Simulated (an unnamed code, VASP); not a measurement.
# GaP: VASP beside the unnamed code, part 3 of 3

One calculation is typed for both programs; each brings its own data sets and cutoff. How far apart do they land?

VASP 6.6.1 and the unnamed code.

So far: The structure; the unnamed code: zone-centre phonons, LDA; VASP: zone-centre phonons, LDA.

### 3. VASP: zone-centre phonons, LDA (continued)

Level of this step: LDA; plane waves and PAW (Ga_d, P) (VASP).

Numbers of over 12 decimals in the logs are rounded to 6 here.

From OUTCAR (step 3):

```text
ion  position               nearest neighbor table
   1  0.333  0.667  0.000-   4 2.33   4 2.33   4 2.33   3 2.34
   2  0.667  0.333  0.500-   3 2.33   3 2.33   3 2.33   4 2.34
   3  0.333  0.667  0.374-   2 2.33   2 2.33   2 2.33   1 2.34
   4  0.667  0.333  0.874-   1 2.33   1 2.33   1 2.33   2 2.34

  LATTYP: Found a hexagonal cell.
 ALAT       =     3.7990788790
 C/A-ratio  =     1.6494673815

 Subroutine GETGRP returns: Found 12 space group operations
 (whereof  6 operations were pure point group operations)

The static configuration has the point symmetry C_3v.
 The point group associated with its full space group is C_6v.

 Found     56 irreducible k-points:

   k-points           NKPTS =     56   k-points in BZ     NKDIM =     56   number of bands    NBANDS=     24

   dimension x,y,z NGX =    28 NGY =   28 NGZ =   48
   dimension x,y,z NGXF=    56 NGYF=   56 NGZF=   96

   ENCUT  =  450.0 eV  33.07 Ry    5.75 a.u.   6.57  6.57 10.84*2*pi/ulx,y,z

   NELECT =      36.0000    total number of electrons

 k-points in reciprocal lattice and weights: Automatic mesh
   0.00000000  0.00000000  0.00000000       0.002
   0.10000000  0.00000000  0.00000000       0.010
   0.20000000  0.00000000  0.00000000       0.010
   0.30000000  0.00000000  0.00000000       0.010
   0.40000000  0.00000000  0.00000000       0.010
   0.50000000  0.00000000  0.00000000       0.005
   0.10000000  0.10000000  0.00000000       0.010
   0.20000000  0.10000000  0.00000000       0.020
   0.30000000  0.10000000  0.00000000       0.020
[...]
0.40000000  0.20000000  0.50000000       0.010
   0.30000000  0.30000000  0.50000000       0.010

 average (electrostatic) potential at core
       1 -66.2663       2 -66.2663       3 -84.3048       4 -84.3048

 POSITION                                       TOTAL-FORCE (eV/Angst)
 -----------------------------------------------------------------------------------
     -0.00000      2.19340      0.00070         0.000000      0.000000      0.001383
      1.89954      1.09670      3.13393        -0.000000     -0.000000      0.001383
     -0.00000      2.19340      2.34295         0.000000      0.000000     -0.001383
      1.89954      1.09670      5.47618        -0.000000     -0.000000     -0.001383
 -----------------------------------------------------------------------------------
    total drift:                                0.000000      0.000000      0.000046

 MACROSCOPIC STATIC DIELECTRIC TENSOR (including local field effects in DFT)
 ------------------------------------------------------
          10.146865     0.000000     0.000000
           0.000000    10.146865     0.000000
           0.000000     0.000000    10.614516
 ------------------------------------------------------

 PIEZOELECTRIC TENSOR (including local field effects)  for field in x, y, z        (C/m^2)
          XX          YY          ZZ          XY          YZ          ZX
  --------------------------------------------------------------------------------
  x    -0.00000    -0.00000     0.00000     0.00000     0.00000     0.41747
  y     0.00000    -0.00000     0.00000    -0.00000     0.41747     0.00000
  z     0.41781     0.41781    -0.90432     0.00000     0.00000     0.00000

 BORN EFFECTIVE CHARGES (including local field effects) (in |e|, cummulative output)
 ---------------------------------------------------------------------------------
 ion    1
    1     1.94177     0.00000    -0.00000
    2    -0.00000     1.94177     0.00000
    3     0.00000     0.00000     2.11218
 ion    2
    1     1.94177    -0.00000    -0.00000
    2     0.00000     1.94177    -0.00000
    3     0.00000     0.00000     2.11218
 ion    3
    1    -1.94177     0.00000     0.00000
    2    -0.00000    -1.94177     0.00000
    3     0.00000     0.00000    -2.11218
 ion    4
    1    -1.94177     0.00000     0.00000
    2     0.00000    -1.94177     0.00000
    3    -0.00000     0.00000    -2.11218

 Eigenvectors and eigenvalues of the dynamical matrix
 ----------------------------------------------------

   1 f  =   11.248682 THz    70.677555 2PiTHz  375.215654 cm-1    46.520791 meV
             X         Y         Z           dx          dy          dz
     -0.000000  2.193399  0.000704    -0.000000    0.000000   -0.102214
      1.899539  1.096700  3.133932    -0.000000    0.000000    0.102214
     -0.000000  2.193399  2.342951     0.000000   -0.000000    0.699680
      1.899539  1.096700  5.476180     0.000000   -0.000000   -0.699680

   2 f  =   10.977092 THz    68.971102 2PiTHz  366.156372 cm-1    45.397584 meV
             X         Y         Z           dx          dy          dz
     -0.000000  2.193399  0.000704    -0.000002    0.392227    0.000000
      1.899539  1.096700  3.133932    -0.000002    0.392227    0.000000
     -0.000000  2.193399  2.342951     0.000002   -0.588352   -0.000000
      1.899539  1.096700  5.476180     0.000002   -0.588352   -0.000000

   3 f  =   10.977092 THz    68.971102 2PiTHz  366.156372 cm-1    45.397584 meV
             X         Y         Z           dx          dy          dz
     -0.000000  2.193399  0.000704    -0.392227   -0.000002   -0.000000
      1.899539  1.096700  3.133932    -0.392227   -0.000002   -0.000000
     -0.000000  2.193399  2.342951     0.588352    0.000002    0.000000
      1.899539  1.096700  5.476180     0.588352    0.000002    0.000000

   4 f  =   10.860334 THz    68.237488 2PiTHz  362.261733 cm-1    44.914710 meV
             X         Y         Z           dx          dy          dz
     -0.000000  2.193399  0.000704    -0.000000   -0.000000    0.391622
      1.899539  1.096700  3.133932    -0.000000   -0.000000    0.391622
     -0.000000  2.193399  2.342951     0.000000    0.000000   -0.588755
      1.899539  1.096700  5.476180     0.000000    0.000000   -0.588755

   5 f  =   10.697309 THz    67.213173 2PiTHz  356.823812 cm-1    44.240494 meV
             X         Y         Z           dx          dy          dz
     -0.000000  2.193399  0.000704     0.000001   -0.367804    0.000000
      1.899539  1.096700  3.133932    -0.000001    0.367804    0.000000
     -0.000000  2.193399  2.342951     0.000001   -0.603921    0.000000
      1.899539  1.096700  5.476180    -0.000001    0.603921   -0.000000

   6 f  =   10.697309 THz    67.213173 2PiTHz  356.823812 cm-1    44.240494 meV
             X         Y         Z           dx          dy          dz
     -0.000000  2.193399  0.000704    -0.367804   -0.000001    0.000000
      1.899539  1.096700  3.133932     0.367804    0.000001    0.000000
     -0.000000  2.193399  2.342951    -0.603921   -0.000001   -0.000000
      1.899539  1.096700  5.476180     0.603921    0.000001   -0.000000

   7 f  =    6.969668 THz    43.791714 2PiTHz  232.483093 cm-1    28.824217 meV
             X         Y         Z           dx          dy          dz
     -0.000000  2.193399  0.000704    -0.000000    0.000000   -0.699680
      1.899539  1.096700  3.133932     0.000000   -0.000000    0.699680
     -0.000000  2.193399  2.342951    -0.000000    0.000000   -0.102214
      1.899539  1.096700  5.476180     0.000000    0.000000    0.102214

   8 f  =    2.275366 THz    14.296546 2PiTHz   75.898038 cm-1     9.410153 meV
             X         Y         Z           dx          dy          dz
     -0.000000  2.193399  0.000704    -0.000004   -0.603921    0.000000
      1.899539  1.096700  3.133932     0.000004    0.603921    0.000000
     -0.000000  2.193399  2.342951     0.000002    0.367804    0.000000
      1.899539  1.096700  5.476180    -0.000002   -0.367804    0.000000

   9 f  =    2.275366 THz    14.296546 2PiTHz   75.898038 cm-1     9.410153 meV
             X         Y         Z           dx          dy          dz
     -0.000000  2.193399  0.000704     0.603921   -0.000004   -0.000000
      1.899539  1.096700  3.133932    -0.603921    0.000004    0.000000
     -0.000000  2.193399  2.342951    -0.367804    0.000002   -0.000000
      1.899539  1.096700  5.476180     0.367804   -0.000002    0.000000

  10 f/i=    0.001046 THz     0.006571 2PiTHz    0.034884 cm-1     0.004325 meV
             X         Y         Z           dx          dy          dz
     -0.000000  2.193399  0.000704    -0.584937    0.063296   -0.000000
      1.899539  1.096700  3.133932    -0.584937    0.063296   -0.000000
     -0.000000  2.193399  2.342951    -0.389951    0.042196   -0.000000
      1.899539  1.096700  5.476180    -0.389951    0.042196   -0.000000

  11 f/i=    0.001046 THz     0.006571 2PiTHz    0.034884 cm-1     0.004325 meV
             X         Y         Z           dx          dy          dz
     -0.000000  2.193399  0.000704    -0.063296   -0.584937    0.000000
      1.899539  1.096700  3.133932    -0.063296   -0.584937    0.000000
     -0.000000  2.193399  2.342951    -0.042196   -0.389951    0.000000
      1.899539  1.096700  5.476180    -0.042196   -0.389951    0.000000

  12 f/i=    0.010122 THz     0.063596 2PiTHz    0.337622 cm-1     0.041860 meV
             X         Y         Z           dx          dy          dz
     -0.000000  2.193399  0.000704     0.000000   -0.000000   -0.588755
      1.899539  1.096700  3.133932     0.000000   -0.000000   -0.588755
     -0.000000  2.193399  2.342951     0.000000   -0.000000   -0.391622
      1.899539  1.096700  5.476180     0.000000   -0.000000   -0.391622

 MACROSCOPIC STATIC DIELECTRIC TENSOR IONIC CONTRIBUTION
 ------------------------------------------------------
           1.647468    -0.000000     0.000000
          -0.000000     1.647468    -0.000000
           0.000000    -0.000000     1.993174
 ------------------------------------------------------

 ELASTIC MODULI CONTR FROM IONIC RELAXATION (kBar)
 Direction    XX          YY          ZZ          XY          YZ          ZX
 --------------------------------------------------------------------------------
 XX        -310.8046    123.5733    164.8617     -0.0000     -0.0000     -0.0000
 YY         123.5733   -310.8046    164.8617      0.0000      0.0000      0.0000
 ZZ         164.8617    164.8617   -290.3295      0.0000     -0.0000      0.0000
 XY          -0.0000      0.0000      0.0000   -217.1889     -0.0000      0.0000
 YZ          -0.0000     -0.0000     -0.0000     -0.0000    -94.2312      0.0000
 ZX          -0.0000      0.0000      0.0000     -0.0000      0.0000   -114.9757
 --------------------------------------------------------------------------------

 PIEZOELECTRIC TENSOR IONIC CONTR  for field in x, y, z        (C/m^2)
          XX          YY          ZZ          XY          YZ          ZX
  --------------------------------------------------------------------------------
  x    -0.00000     0.00000     0.00000     0.00000     0.00000    -0.40953
  y    -0.00000     0.00000    -0.00000    -0.00000    -0.37075     0.00000
  z    -0.40646    -0.40646     0.71580    -0.00000     0.00000    -0.00000
```

### 4. Side by side

Known differences besides the PAW data sets themselves: the two LDA forms differ slightly; the cutoff is 420 eV in the unnamed code and 450 eV in VASP; the unnamed code makes its cores anew for this functional, VASP keeps those of its LDA data sets. Total energies have different zeros and are not compared.

The two programs side by side:

| quantity | unnamed code | VASP | difference |
| --- | --- | --- | --- |
| ε∞ xx | 10.27 | 10.15 | +1.18 % |
| ε∞ yy | 10.27 | 10.15 | +1.18 % |
| ε∞ zz | 10.71 | 10.61 | +0.92 % |
| Born charge of Ga1 (mean of the diagonal) (e) | 1.99 | 2.00 | -0.01 |
| Born charge of P3 (mean of the diagonal) (e) | -1.99 | -2.00 | +0.01 |
| mode 4 to 5 (cm⁻¹) | 75.7 | 75.9 | -0.25 % |
| mode 6 (cm⁻¹) | 232.4 | 232.5 | -0.04 % |
| mode 7 to 8 (cm⁻¹) | 356.6 | 356.8 | -0.07 % |
| mode 9 (cm⁻¹) | 362.3 | 362.3 | +0.01 % |
| mode 10 to 11 (cm⁻¹) | 365.5 | 366.2 | -0.17 % |
| mode 12 (cm⁻¹) | 374.0 | 375.2 | -0.33 % |

### 5. What came out

```json
{
 "difference in mode 12 (zone-centre phonons, LDA)": "-0.33 %",
 "difference in ε∞ xx (zone-centre phonons, LDA)": "+1.2 %"
}
```

**Reading.** The difference in mode 12 is -0.33 % (zone-centre phonons, LDA), within the 3 % picked in this series as the mark of a large difference. Among the rows given in per cent, the largest difference of the zone-centre phonons, LDA pair is in ε∞ xx, +1.2 %; the dielectric tensor converges slowly with the mesh, which the unnamed code refines and VASP takes as typed. Differences of this kind measure data sets and numerical settings, not the functional's error against experiment.

What the underlying runs cost (LDA, GaP, 4 atoms, k-mesh 10×10×6), on shared hosts:

| program | run | cutoff | hardware | wall time |
| --- | --- | --- | --- | --- |
| VASP | DFPT phonons and dielectric response | 450 eV | 8 MPI ranks of Intel Xeon 6975P-C (Granite Rapids) | not given |
| unnamed code | DFPT phonons | 420 eV | 4 threads of AMD EPYC 7R43 (Zen 3) | 2 min |

[Lines on the potential files, build, host, timing and source positions are cut from VASP's logs without a mark.]

[Logs are printed without paths, hosts, clocks, repeated set-up lines and the standing remarks that a program may print on its own settings, such as how far it seeks lower states.]

[Hosts, paths, dates, database ids (printed as entryN), source tags and the programs' standing remarks are cut or masked in the printed files.]
